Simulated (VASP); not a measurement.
## Shielding tensors and field gradients of CaCl2 (Hydrophilite)

Aim: NMR shielding tensors and field gradients of CaCl2 (Hydrophilite). The cell has space group Pnnm. The start is a cell from a database of measured crystal structures.

Method: LDA; plane waves and PAW (Ca_sv, Cl), in the first sound run; inputs show where later runs differ, in VASP 6.6.1.

Most raw output is cut from this account.

The database entry behind the starting cell differs from later determinations by our own check (axes up to 0.7 % off later determinations), so it need not match the best structure at ambient conditions.

## 1. Starting point

The structure is orthorhombic, space group Pnnm (No. 58). Conventional cell: a = 6.240 Å, b = 6.430 Å, c = 4.200 Å, α = 90.00°, β = 90.00°, γ = 90.00°. Nearest to Ca lie 6 Cl at 2.70 to 2.77 Å. Nearest to Cl lie 3 Ca at 2.70 to 2.77 Å. Farther neighbours and most contacts between anions are not listed.

Coordinates:

```
Ca Cl
1.0
     6.24000    0.00000    0.00000
     0.00000    6.43000    0.00000
     0.00000    0.00000    4.20000
Ca Cl
2 4
Direct
  0.50000 0.50000 0.50000
  0.00000 0.00000 0.00000
  0.22500 0.82500 0.50000
  0.77500 0.17500 0.50000
  0.72500 0.67500 0.00000
  0.27500 0.32500 0.00000
```

## 2. Ground state

Linear response needs an insulator, so the gap is checked first.

INCAR reads:

```
SYSTEM = CaCl2
PREC = Accurate
ENCUT = 400
EDIFF = 1E-07
NELM = 100
ISMEAR = 0
SIGMA = 0.01
LREAL = .FALSE.
ALGO = Normal
GGA = CA
NBANDS = 30
LORBIT = 11
LWAVE = .FALSE.
LCHARG = .FALSE.
KPAR = 4
```

POSCAR reads:

```
CaCl2
1.0
    6.2400000000      0.0000000000      0.0000000000
    0.0000000000      6.4300000000      0.0000000000
    0.0000000000      0.0000000000      4.2000000000
Ca Cl
2 4
Direct
    0.5000000000      0.5000000000      0.5000000000
    0.0000000000      0.0000000000      0.0000000000
    0.2250000000      0.8250000000      0.5000000000
    0.7750000000      0.1750000000      0.5000000000
    0.7250000000      0.6750000000      0.0000000000
    0.2750000000      0.3250000000      0.0000000000
```

KPOINTS reads:

```
Automatic mesh
0
Gamma
3 3 5
0 0 0
```

PAW data sets: Ca_sv and Cl (PBE family, release 64).

The run is started by

```
> mpirun -np 4 vasp_std
```

The job ended after 6.2 s (4 MPI ranks of AMD EPYC 9R45, shared host; peak memory 0.67 GiB; 23 s of CPU time).

The gap is read on the k-mesh alone, so it is an upper bound where the band edges lie off the mesh. The PAW data sets were made with PBE, though LDA sets exist; this is a small mismatch.

A gap read on the k-mesh alone can miss the band edges.

Numbers from this step:

| Item | Value |
| --- | --- |
| free energy (TOTEN) | -28.16 eV |
| Fermi energy | -0.6495 eV |
| pressure | -2.607 GPa |
| gap on the k-mesh | 5.120 eV |
| least direct gap on the k-mesh | 5.120 eV |

The cell has a gap of 5.12 eV on this mesh and a pressure of -2.6 GPa, which holds the misfit of the given cell and coordinates with this functional, and any error of cutoff, mesh and data sets. Forces of up to 0.21 eV/Å remain in these settings, with PBE data sets under LDA.

## 3. Shielding tensors

This step: chemical shifts by linear response (GIPAW), LDA; plane waves and PAW (Ca_sv, Cl) (VASP 6.6.1).

LCHIMAG computes the induced currents by linear response. It needs tightly converged orbitals and a cutoff well above the default; LEFG adds the field gradients at no cost.

INCAR reads:

```
SYSTEM = CaCl2
PREC = Accurate
ENCUT = 380
EDIFF = 1E-09
NELM = 100
ISMEAR = 0
SIGMA = 0.01
LREAL = .FALSE.
ALGO = Normal
GGA = CA
NBANDS = 30
LWAVE = .FALSE.
LCHARG = .FALSE.
KPAR = 4
LCHIMAG = .TRUE.
LEFG = .TRUE.
DQ = 0.001
ICHIBARE = 1
LNMR_SYM_RED = .TRUE.
```

POSCAR is that of step 2.

KPOINTS reads:

```
Automatic mesh
0
Gamma
4 4 6
0 0 0
```

The projector-augmented-wave data sets are Ca_sv and Cl (LDA family, release 64).

The run is started by

```
> mpirun -np 4 vasp_std
```

Elapsed: 7.1 min, on 4 MPI ranks; peak memory 2.5 GiB; 28 min of CPU time.

The atoms bear forces, and field gradients depend strongly on their positions.

This step gave:

- free energy (TOTEN): -27.93 eV
- Fermi energy: -0.5486 eV
- pressure: -2.630 GPa
- gap on the k-mesh: 5.123 eV
- least direct gap on the k-mesh: 5.123 eV

Valence and core; the G = 0 term is that of a spherical sample. NMR shielding, by row:

```
atom  isotropic shielding (ppm)  span (ppm)     skew  isotropic shielding without the G = 0 term (ppm)
 Ca1                      995.4       60.08  -0.1847                                             986.3
 Ca2                      995.4       60.08  -0.1847                                             986.3
 Cl3                      703.8       217.7   0.1198                                             694.6
 Cl4                      703.8       217.7   0.1198                                             694.6
 Cl5                      703.8       217.7   0.1198                                             694.6
 Cl6                      703.8       217.7   0.1198                                             694.6
```

Electric field gradients, by row:

```
atom  Vxx (V/Å²)  Vyy (V/Å²)  Vzz (V/Å²)  asymmetry
 Ca1      -8.174      -2.785       10.96      0.492
 Ca2      -8.174      -2.785       10.96      0.492
 Cl3       36.02       15.27      -51.28      0.405
 Cl4       36.02       15.27      -51.28      0.405
 Cl5       36.02       15.27      -51.28      0.405
 Cl6       36.02       15.27      -51.28      0.405
```

## 4. Results

* Ca, isotropic shielding: 995.4 ppm
* Cl, isotropic shielding: 703.8 ppm

What this shows: At LDA the isotropic shieldings are Ca 995.4 ppm; Cl 703.8 ppm. The widest tensor is that of Cl3, with a span (largest less smallest principal value) of 218 ppm. The largest field gradient is Vzz = -51.3 V/Å² at Cl3. Shifts were not obtained, since a shift is the shielding of a reference compound, computed alike, less these values. The G = 0 term is the part set by the sample's shape, taken here for a sphere. Semilocal functionals put the empty Ca 3d states too low, a known bias of shieldings near Ca. No finer mesh was run. The cell has space group Pnnm. The atoms weren't relaxed and carry forces of up to 0.21 eV/Å at LDA in the first shielding run, so the numbers belong to the given coordinates, and a relaxation would change them.

[Lines on the potential files, build, host, timing and source positions are cut from VASP's logs without a mark.]

[Logs are printed without paths, hosts, clocks, repeated set-up lines and the standing remarks that a program may print on its own settings, such as how far it seeks lower states.]

[Hosts, paths, dates, database ids (printed as entryN), source tags and the programs' standing remarks are cut or masked in the printed files.]
